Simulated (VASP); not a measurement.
# LaBPd3 (Pm-3m) in VASP: further runs, part 2 of 2

VASP 6.6.1.

## (3) Single point, r2SCAN

The input, POSCAR:

```
LaBPd3
1.0
    4.2290000000      0.0000000000      0.0000000000
    0.0000000000      4.2290000000      0.0000000000
    0.0000000000      0.0000000000      4.2290000000
La B Pd
1 1 3
Direct
    0.0000000000      0.0000000000      0.0000000000
    0.5000000000      0.5000000000      0.5000000000
    0.0000000000      0.5000000000      0.5000000000
    0.5000000000      0.0000000000      0.5000000000
    0.5000000000      0.5000000000      0.0000000000
```

The input, INCAR.step1:

```
SYSTEM = LaBPd3
PREC = Accurate ; ENCUT = 550
ISMEAR = -1 ; SIGMA = 0.1
LREAL = .FALSE. ; LASPH = .TRUE.
NELM = 200 ; NBANDS = 30
GGA = PE ; ALGO = Normal
EDIFF = 1E-5 ; LWAVE = .TRUE.
LCHARG = .FALSE. ; GGA_COMPAT = .FALSE.
LMAXMIX = 6
```

The input, INCAR.step2:

```
SYSTEM = LaBPd3
PREC = Accurate ; ENCUT = 550
EDIFF = 1E-6 ; ISMEAR = -1
SIGMA = 0.1 ; LREAL = .FALSE.
LASPH = .TRUE. ; NELM = 200
ALGO = Normal ; ISIF = 2
LWAVE = .FALSE. ; LCHARG = .FALSE.
METAGGA = R2SCAN ; LMIXTAU = .TRUE.
NBANDS = 30 ; ISTART = 1
GGA_COMPAT = .FALSE. ; LMAXMIX = 6
```

The input, KPOINTS:

```
Automatic mesh
0
G
  5 5 5
  0 0 0
```

Potentials or basis: VASP PAW PBE potentials, release 64 (La, B, Pd).

Command:

```
cat potpaw_PBE.64/La/POTCAR potpaw_PBE.64/B/POTCAR potpaw_PBE.64/Pd/POTCAR > POTCAR
cp INCAR.step1 INCAR
mpirun -np 1 vasp_std > vasp.out
cp INCAR.step2 INCAR
mpirun -np 1 vasp_std > vasp.out
```

It took 3.5 min on 1 thread of Intel Xeon 8481C, shared host; peak memory 0.21 GiB.

The run converged. Its results:

```yaml
Free_energy: -108.3462 eV
Pressure: 20.1 GPa
Band_gap_on_the_k_mesh: zero (bands 22 and 23 overlap by 1.79 eV)
```

Levels at points of the mesh, in eV from the Fermi level:
```
           k point  band 19  band 20  band 21  band 22  band 23  band 24  band 25  band 26
(0.00, 0.00, 0.00)    -2.05    -2.05    -1.72    -1.72    -1.72     1.98     1.98     2.31
```

Caveat: the cell stands under pressure; the PAW data sets were made with another functional, which shifts forces and pressure a little; spin-orbit coupling is left out, which moves the levels of the heavy elements.

## (4) Single point, PBEsol

The input, INCAR:

```
SYSTEM = LaBPd3
  PREC = Accurate
  ENCUT = 500
  EDIFF = 1E-6
  ISMEAR = -1
  SIGMA = 0.1
  LREAL = .False.
  LASPH = .True.
  NELM = 200
  ALGO = Normal
  ISIF = 2
  LWAVE = .False.
  LCHARG = .False.
  GGA = PS
  NBANDS = 30
  GGA_COMPAT = .False.
  LMAXMIX = 6
```

The input, KPOINTS:

```
Automatic mesh
0
Gamma
  5 5 5
  0 0 0
```

POSCAR is that of step 3.

Potentials or basis: VASP PAW PBE potentials, release 64 (La, B, Pd).

Command:

```
cat potpaw_PBE.64/La/POTCAR potpaw_PBE.64/B/POTCAR potpaw_PBE.64/Pd/POTCAR > POTCAR
mpirun -np 1 vasp_std > vasp.out
```

OUTCAR:

```text
SYSTEM = LaBPd3
   PREC = Accurate
   ENCUT = 500
   EDIFF = 1E-6
   ISMEAR = -1
   LREAL = .False.
   LASPH = .True.
   NELM = 200
   ISIF = 2
   GGA = PS

 ion  position               nearest neighbor table
   1  0.000  0.000  0.000-   3 2.99   4 2.99   5 2.99   3 2.99   4 2.99   3 2.99   5 2.99   3 2.99
                             4 2.99   5 2.99   4 2.99   5 2.99
   2  0.500  0.500  0.500-   3 2.11   4 2.11   5 2.11   5 2.11   4 2.11   3 2.11
[... 523 lines left out ...]
  -------------------------------------------------------------------------------------
  Total        6.8916512      6.8916512      6.8916512      0.0000000      0.0000000      0.0000000
  in kB      145.9892285    145.9892285    145.9892285      0.0000000      0.0000000      0.0000000
  external PRESSURE =     145.9892285 kB  Pullay stress =       0.0000000 kB

 VOLUME and BASIS-vectors are now :
 -----------------------------------------------------------------------------
  energy-cutoff  :      500.00
  volume of cell :       75.63
      direct lattice vectors                 reciprocal lattice vectors
     4.229000000  0.000000000  0.000000000     0.236462521  0.000000000  0.000000000
     0.000000000  4.229000000  0.000000000     0.000000000  0.236462521  0.000000000
     0.000000000  0.000000000  4.229000000     0.000000000  0.000000000  0.236462521

 POSITION                                       TOTAL-FORCE (eV/Angst)
 -----------------------------------------------------------------------------------
      0.00000      0.00000      0.00000         0.000000      0.000000      0.000000
      2.11450      2.11450      2.11450         0.000000      0.000000      0.000000
      0.00000      2.11450      2.11450         0.000000      0.000000      0.000000
      2.11450      0.00000      2.11450         0.000000      0.000000      0.000000
      2.11450      2.11450      0.00000         0.000000      0.000000      0.000000
 -----------------------------------------------------------------------------------
    total drift:                                0.000000     -0.000000     -0.000000

  FREE ENERGIE OF THE ION-ELECTRON SYSTEM (eV)
  ---------------------------------------------------
  free  energy   TOTEN  =       -32.8223980834 eV

  energy  without entropy=      -32.6960339595  energy(sigma->0) =      -32.75921602
```

Run time: 24 s. Hardware: 1 thread of Intel Xeon 8481C, shared host; peak memory 0.19 GiB.

What came out:

```
Free energy            : -32.8224 eV
Pressure               : 14.6 GPa
Band gap on the k mesh : zero (bands 22 and 23 overlap by 1.72 eV)
```

Levels at points of the mesh, in eV from the Fermi level:
```tsv
k point	band 19	band 20	band 21	band 22	band 23	band 24	band 25	band 26
(0.00, 0.00, 0.00)	-1.92	-1.92	-1.66	-1.66	-1.66	1.88	1.88	2.19
```

Caveat: the cell stands under pressure; the PAW data sets were made with another functional, which shifts forces and pressure a little; spin-orbit coupling is left out, which moves the levels of the heavy elements.

## (5) Summary

```csv
level,potentials or basis,cutoff (eV),gap on the mesh (eV),pressure (GPa)
LDA,"VASP PAW LDA potentials, release 64 (La, B, Pd)",500,none,10.6
r2SCAN,"VASP PAW PBE potentials, release 64 (La, B, Pd)",550,none,20.1
PBEsol,"VASP PAW PBE potentials, release 64 (La, B, Pd)",500,none,14.6
```

Alike in all rows: task single point; no spin polarisation; cell as given; k mesh 5 × 5 × 5; smearing fermi-dirac 0.1 eV.

Caveats: the cell stands under pressure; spin-orbit coupling is left out, which moves the levels of the heavy elements; the PAW data sets were made with another functional, which shifts forces and pressure a little (at least some runs).

Absolute energies hang on the potentials; compare differences alone.
